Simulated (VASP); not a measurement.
# NbZn3 (Pm-3m) in VASP: further runs

NbZn3 is run at these levels: PBEsol; tasks: single point.

All numbers are computed with VASP 6.6.1; they aren't measurements. Logs are shortened: lines on timing, memory, paths and dates and some standing lists are left out, and cuts for length are marked.

**1. The cell of the first run**

The structure is cubic, space group Pm-3m (No. 221). The conventional cell has a = 3.934 Å, b = 3.934 Å, c = 3.934 Å, α = 90.00°, β = 90.00°, γ = 90.00°. Within 3.7 Å of Nb (site symmetry m-3m) lie 12 Zn at 2.78 Å. Zn (site symmetry 4/mmm) has 4 Nb at 2.78 Å and 8 Zn at 2.78 Å within 3.7 Å.

**2. Single point, PBEsol**

File INCAR:

```
SYSTEM = NbZn3
PREC     = Accurate       ! precision mode
ENCUT    = 520            ! plane-wave cutoff, eV
EDIFF    = 1E-7           ! SCF threshold, eV
ISMEAR   = 1              ! smearing method
SIGMA    = 0.1            ! smearing width, eV
LREAL    = .FALSE.        ! projectors in reciprocal space
LASPH    = .TRUE.         ! aspherical terms in the spheres
NELM     = 80             ! most SCF steps
ALGO     = Normal         ! electronic algorithm
ISIF     = 2              ! what is computed and relaxed
LWAVE    = .FALSE.        ! write WAVECAR
LCHARG   = .TRUE.         ! write CHGCAR
GGA      = PS             ! functional
LELF     = .TRUE.         ! ELF
LVHAR    = .TRUE.       
NBANDS   = 32             ! bands
```

File KPOINTS:

```
regular mesh
0
G
  5 5 5
  0 0 0
```

File POSCAR:

```
NbZn3
1.0
    3.9340000000      0.0000000000      0.0000000000
    0.0000000000      3.9340000000      0.0000000000
    0.0000000000      0.0000000000      3.9340000000
Nb Zn
1 3
Direct
    0.0000000000      0.0000000000      0.0000000000
    0.0000000000      0.5000000000      0.5000000000
    0.5000000000      0.0000000000      0.5000000000
    0.5000000000      0.5000000000      0.0000000000
```

Potentials or basis: VASP PAW PBE potentials, release 64 (Nb_sv, Zn).

Command:

```console
> cat potpaw_PBE.64/Nb_sv/POTCAR potpaw_PBE.64/Zn/POTCAR > POTCAR
> mpirun -np 1 vasp_std > vasp.out
```

OUTCAR:

```text
SYSTEM = NbZn3
   PREC = Accurate
   ENCUT = 520
   EDIFF = 1E-7
   ISMEAR = 1
   LREAL = .FALSE.
   LASPH = .TRUE.
   NELM = 80
   ISIF = 2
   GGA = PS

 ion  position               nearest neighbor table
   1  0.000  0.000  0.000-   2 2.78   3 2.78   4 2.78   2 2.78   3 2.78   2 2.78   4 2.78   2 2.78
                             3 2.78   4 2.78   3 2.78   4 2.78
   2  0.000  0.500  0.500-   1 2.78   3 2.78   4 2.78   1 2.78   4 2.78   1 2.78   3 2.78   1 2.78
                             3 2.78   4 2.78   4 2.78   3 2.78
   3  0.500  0.000  0.500-   1 2.78   2 2.78   4 2.78   1 2.78   4 2.78   2 2.78   4 2.78   4 2.78
                             1 2.78   2 2.78   1 2.78   2 2.78
   4  0.500  0.500  0.000-   1 2.78   2 2.78   3 2.78   2 2.78   3 2.78   1 2.78   3 2.78   3 2.78
                             1 2.78   2 2.78   2 2.78   1 2.78

  LATTYP: Found a simple cubic cell.
 ALAT       =     3.9340000000

  Lattice vectors:

 A1 = (   3.9340000000,   0.0000000000,   0.0000000000)
 A2 = (   0.0000000000,   3.9340000000,   0.0000000000)
 A3 = (   0.0000000000,   0.0000000000,   3.9340000000)

Analysis of symmetry for initial positions (statically):
=====================================================================
 Subroutine PRICEL returns:
 Original cell was already a primitive cell.

 Routine SETGRP: Setting up the symmetry group for a
 simple cubic supercell.

 Subroutine GETGRP returns: Found 48 space group operations
 (whereof 48 operations were pure point group operations)
 out of a pool of 48 trial point group operations.

The static configuration has the point symmetry O_h .

Analysis of symmetry for dynamics (positions and initial velocities):
=====================================================================
 Subroutine PRICEL returns:
 Original cell was already a primitive cell.

 Routine SETGRP: Setting up the symmetry group for a
 simple cubic supercell.

 Subroutine GETGRP returns: Found 48 space group operations
 (whereof 48 operations were pure point group operations)
 out of a pool of 48 trial point group operations.

The dynamic configuration has the point symmetry O_h .

 Subroutine INISYM returns: Found 48 space group operations
 (whereof 48 operations are pure point group operations),
 and found     1 'primitive' translations

----------------------------------------------------------------------------------------

                                     Primitive cell

[... 79 lines left out ...]
   EDIFF  = 0.1E-06   stopping-criterion for ELM
   LREAL  =      F    real-space projection
   EDIFFG = 0.1E-05   stopping-criterion for IOM
   NSW    =      0    number of steps for IOM
   IBRION =     -1    ionic relax: 0-MD 1-quasi-New 2-CG
   NFREE  =      0    steps in history (QN), initial steepest desc. (CG)
   ISIF   =      2    stress and relaxation
   ISYM   =      2    0-nonsym 1-usesym 2-fastsym
   POTIM  = 0.5000    time-step for ionic-motion
   TEBEG  =    0.0;   TEEND  =   0.0 temperature during run
   PSTRESS=    0.0 pullay stress
   NELECT =      49.0000    total number of electrons
   NUPDOWN=      -1.0000    fix difference up-down
   EMIN   =  10.00;   EMAX   =-10.00  energy-range for DOS
   EFERMI =   0.00;   METHOD = LEGACY
   ISMEAR =     1;   SIGMA  =   0.10  broadening in eV -4-tet -1-fermi 0-gaus
   EFERMI_NEDOS =   21; number of points for ismear=-14 and -15
   IALGO  =     38    algorithm
   IMIX   =      4    mixing-type and parameters
     AMIX     =   0.40;   BMIX     =  1.00
     AMIX_MAG =   1.60;   BMIX_MAG =  1.00
  volume/ion in A,a.u.               =      15.22       102.72
  Fermi-wavevector in a.u.,A,eV,Ry     =   1.522787  2.877650 31.550282  2.318880
  Thomas-Fermi vector in A             =   2.631319
   LORBIT       =      0    0 simple, 1 ext, 2 COOP (PROOUT), +10 PAW based schemes
   GGA     = PS    functional components
   LHFCALC =     F    Hartree Fock is set to
   AEXX    =    0.0000 exact exchange contribution
   IVDW    =     0    specifies the selected vdW correction
   LEPSILON=     F    determine dielectric tensor
   LRPA    =     F    only Hartree local field effects (RPA)
 non-spin polarized calculation
 Methfessel and Paxton  Order N= 1 SIGMA  =   0.10
  energy-cutoff  :      520.00
  volume of cell :       60.88
 maximum number of plane-waves:      1651
 NGX is ok and might be reduce to    30
   NGX = 15   NGY = 15   NGZ = 15

 number of electron      48.9999994 magnetization

 Free energy of the ion-electron system (eV)
  ---------------------------------------------------
  ext. energy  EPLUGINS =         0.00000000
  ---------------------------------------------------
  free energy    TOTEN  =       -16.32067412 eV

  energy without entropy =      -16.31178980  energy(sigma->0) =      -16.31771268

 E-fermi :   4.9224     XC(G=0): -12.2188

 val. band max:        4.9050092681   @ k =   0.2000   0.2000   0.2000
 cond. band min:       4.9274481920   @ k =   0.4000   0.4000   0.0000
 fundamental gap:      0.0224389239
 Fermi energy:         4.9223949153

 k-point     1 :       0.0000    0.0000    0.0000
  band No.  band energies     occupation
      1     -49.4435      2.00000
      2     -25.5310      2.00000
      3     -25.5310      2.00000
      4     -25.5310      2.00000
      5      -4.0676      2.00000
      6      -2.3868      2.00000
[... 339 lines left out ...]
     31      10.3356      0.00000
     32      11.4515      0.00000

------------------------ aborting loop because EDIFF is reached ----------------------------------------

  FORCE on cell =-STRESS in cart. coord.  units (eV):
  Direction    XX          YY          ZZ          XY          YZ          ZX
  --------------------------------------------------------------------------------------
  -------------------------------------------------------------------------------------
  Total       -1.9248374     -1.9248374     -1.9248374     -0.0000000      0.0000000     -0.0000000
  in kB      -50.6525805    -50.6525805    -50.6525805     -0.0000000      0.0000000     -0.0000000
  external PRESSURE =     -50.6525805 kB  Pullay stress =       0.0000000 kB

 VOLUME and BASIS-vectors are now :
 -----------------------------------------------------------------------------
  energy-cutoff  :      520.00
  volume of cell :       60.88
      direct lattice vectors                 reciprocal lattice vectors
     3.934000000  0.000000000  0.000000000     0.254194204  0.000000000  0.000000000
     0.000000000  3.934000000  0.000000000     0.000000000  0.254194204  0.000000000
     0.000000000  0.000000000  3.934000000     0.000000000  0.000000000  0.254194204

 POSITION                                       TOTAL-FORCE (eV/Angst)
 -----------------------------------------------------------------------------------
      0.00000      0.00000      0.00000         0.000000      0.000000      0.000000
      0.00000      1.96700      1.96700         0.000000      0.000000      0.000000
      1.96700      0.00000      1.96700         0.000000      0.000000      0.000000
      1.96700      1.96700      0.00000         0.000000      0.000000      0.000000
 -----------------------------------------------------------------------------------
    total drift:                                0.000000      0.000000     -0.000000

  FREE ENERGIE OF THE ION-ELECTRON SYSTEM (eV)
  ---------------------------------------------------
  free  energy   TOTEN  =       -16.3206741189 eV

  energy  without entropy=      -16.3117898029  energy(sigma->0) =      -16.31771268
```

stdout:

```text
POSCAR found type information on POSCAR NbZn
 POSCAR found :  2 types and       4 ions
 scaLAPACK will be used
 -----------------------------------------------------------------------------
|                                                                             |
|                                                                             |
|     You enforced a specific xc type in the INCAR file but a different       |
|     I HOPE YOU KNOW WHAT YOU ARE DOING!                                     |
|                                                                             |
 -----------------------------------------------------------------------------

 LDA part: xc-table for (Slater+PW92), standard interpolation
 POSCAR, INCAR and KPOINTS ok, starting setup
 FFT: planning ... GRIDC
 FFT: planning ... GRID_SOFT
 FFT: planning ... GRID
 WAVECAR not read
 entering main loop
```

Wall time 44 s (1 thread of AMD EPYC 7R43 (Zen 3), shared host); peak memory 0.13 GiB.

Results:

| Quantity | Value |
| --- | --- |
| Free energy | -16.3207 eV |
| Pressure | -5.1 GPa |
| Band gap on the k mesh | zero (an odd number of electrons rules out a gap without spin polarisation) |

Levels at points of the mesh, in eV from the Fermi level:
| k point | band 21 | band 22 | band 23 | band 24 | band 25 | band 26 | band 27 | band 28 |
| --- | --- | --- | --- | --- | --- | --- | --- | --- |
| (0.00, 0.00, 0.00) | -1.17 | -1.17 | 0.66 | 0.66 | 0.66 | 1.69 | 1.69 | 1.69 |

Caveat: the cell stands under tension; the PAW data sets were made with another functional, which shifts forces and pressure a little.

**3. Single point, PBEsol**

File INCAR:

```
PREC = Accurate
ENCUT = 520
EDIFF = 1E-7
ISMEAR = 1
SIGMA = 0.1
LREAL = False
LASPH = True
NELM = 60
ALGO = Normal
ISIF = 2
LWAVE = False
LCHARG = False
GGA = PS
NBANDS = 32
```

File KPOINTS:

```
regular mesh
0
Gamma
  5 5 5
```

POSCAR is that of step 2.

Potentials or basis: VASP PAW PBE potentials, release 64 (Nb_sv, Zn).

Command:

```console
> cat potpaw_PBE.64/Nb_sv/POTCAR potpaw_PBE.64/Zn/POTCAR > POTCAR
> mpirun -np 1 vasp_std > vasp.out
```

OUTCAR:

```text
PREC = Accurate
   ENCUT = 520
   EDIFF = 1E-7
   ISMEAR = 1
   LREAL = False
   LASPH = True
   NELM = 60
   ISIF = 2
   GGA = PS

 ion  position               nearest neighbor table
   1  0.000  0.000  0.000-   2 2.78   3 2.78   4 2.78   2 2.78   3 2.78   2 2.78   4 2.78   2 2.78
                             3 2.78   4 2.78   3 2.78   4 2.78
   2  0.000  0.500  0.500-   1 2.78   3 2.78   4 2.78   1 2.78   4 2.78   1 2.78   3 2.78   1 2.78
                             3 2.78   4 2.78   4 2.78   3 2.78
   3  0.500  0.000  0.500-   1 2.78   2 2.78   4 2.78   1 2.78   4 2.78   2 2.78   4 2.78   4 2.78
                             1 2.78   2 2.78   1 2.78   2 2.78
   4  0.500  0.500  0.000-   1 2.78   2 2.78   3 2.78   2 2.78   3 2.78   1 2.78   3 2.78   3 2.78
                             1 2.78   2 2.78   2 2.78   1 2.78

  LATTYP: Found a simple cubic cell.
 ALAT       =     3.9340000000

  Lattice vectors:

 A1 = (   3.9340000000,   0.0000000000,   0.0000000000)
 A2 = (   0.0000000000,   3.9340000000,   0.0000000000)
 A3 = (   0.0000000000,   0.0000000000,   3.9340000000)

Analysis of symmetry for initial positions (statically):
=====================================================================
 Subroutine PRICEL returns:
 Original cell was already a primitive cell.

 Routine SETGRP: Setting up the symmetry group for a
 simple cubic supercell.

 Subroutine GETGRP returns: Found 48 space group operations
 (whereof 48 operations were pure point group operations)
 out of a pool of 48 trial point group operations.

The static configuration has the point symmetry O_h .

Analysis of symmetry for dynamics (positions and initial velocities):
=====================================================================
 Subroutine PRICEL returns:
 Original cell was already a primitive cell.

 Routine SETGRP: Setting up the symmetry group for a
 simple cubic supercell.
[... 111 lines left out ...]
   IALGO  =     38    algorithm
   IMIX   =      4    mixing-type and parameters
     AMIX     =   0.40;   BMIX     =  1.00
     AMIX_MAG =   1.60;   BMIX_MAG =  1.00
  volume/ion in A,a.u.               =      15.22       102.72
  Fermi-wavevector in a.u.,A,eV,Ry     =   1.522787  2.877650 31.550282  2.318880
  Thomas-Fermi vector in A             =   2.631319
   LORBIT       =      0    0 simple, 1 ext, 2 COOP (PROOUT), +10 PAW based schemes
   GGA     = PS    functional components
   LHFCALC =     F    Hartree Fock is set to
   AEXX    =    0.0000 exact exchange contribution
   IVDW    =     0    specifies the selected vdW correction
   LEPSILON=     F    determine dielectric tensor
   LRPA    =     F    only Hartree local field effects (RPA)
 non-spin polarized calculation
 Methfessel and Paxton  Order N= 1 SIGMA  =   0.10
  energy-cutoff  :      520.00
  volume of cell :       60.88
 maximum number of plane-waves:      1651
 NGX is ok and might be reduce to    30
   NGX = 15   NGY = 15   NGZ = 15

 number of electron      48.9999994 magnetization

 Free energy of the ion-electron system (eV)
  ---------------------------------------------------
  ext. energy  EPLUGINS =         0.00000000
  ---------------------------------------------------
  free energy    TOTEN  =       -16.32067412 eV

  energy without entropy =      -16.31178980  energy(sigma->0) =      -16.31771268

 E-fermi :   4.9224     XC(G=0): -12.2188

 val. band max:        4.9050092681   @ k =   0.2000   0.2000   0.2000
 cond. band min:       4.9274481920   @ k =   0.4000   0.4000   0.0000
 fundamental gap:      0.0224389239
 Fermi energy:         4.9223949153

 k-point     1 :       0.0000    0.0000    0.0000
  band No.  band energies     occupation
      1     -49.4435      2.00000
      2     -25.5310      2.00000
      3     -25.5310      2.00000
      4     -25.5310      2.00000
      5      -4.0676      2.00000
      6      -2.3868      2.00000
[... 339 lines left out ...]
     31      10.3356      0.00000
     32      11.4515      0.00000

------------------------ aborting loop because EDIFF is reached ----------------------------------------

  FORCE on cell =-STRESS in cart. coord.  units (eV):
  Direction    XX          YY          ZZ          XY          YZ          ZX
  --------------------------------------------------------------------------------------
  -------------------------------------------------------------------------------------
  Total       -1.9248374     -1.9248374     -1.9248374     -0.0000000      0.0000000     -0.0000000
  in kB      -50.6525805    -50.6525805    -50.6525805     -0.0000000      0.0000000     -0.0000000
  external PRESSURE =     -50.6525805 kB  Pullay stress =       0.0000000 kB

 VOLUME and BASIS-vectors are now :
 -----------------------------------------------------------------------------
  energy-cutoff  :      520.00
  volume of cell :       60.88
      direct lattice vectors                 reciprocal lattice vectors
     3.934000000  0.000000000  0.000000000     0.254194204  0.000000000  0.000000000
     0.000000000  3.934000000  0.000000000     0.000000000  0.254194204  0.000000000
     0.000000000  0.000000000  3.934000000     0.000000000  0.000000000  0.254194204

 POSITION                                       TOTAL-FORCE (eV/Angst)
 -----------------------------------------------------------------------------------
      0.00000      0.00000      0.00000         0.000000      0.000000      0.000000
      0.00000      1.96700      1.96700         0.000000      0.000000      0.000000
      1.96700      0.00000      1.96700         0.000000      0.000000      0.000000
      1.96700      1.96700      0.00000         0.000000      0.000000      0.000000
 -----------------------------------------------------------------------------------
    total drift:                                0.000000      0.000000     -0.000000

  FREE ENERGIE OF THE ION-ELECTRON SYSTEM (eV)
  ---------------------------------------------------
  free  energy   TOTEN  =       -16.3206741189 eV

  energy  without entropy=      -16.3117898029  energy(sigma->0) =      -16.31771268
```

Run time: 35 s. Hardware: 1 thread of AMD EPYC 7R43 (Zen 3), shared host; peak memory 0.14 GiB.

Results:

| Quantity | Value |
| --- | --- |
| Free energy | -16.3207 eV |
| Pressure | -5.1 GPa |
| Band gap on the k mesh | zero (an odd number of electrons rules out a gap without spin polarisation) |

Caveat: the cell stands under tension; the PAW data sets were made with another functional, which shifts forces and pressure a little.
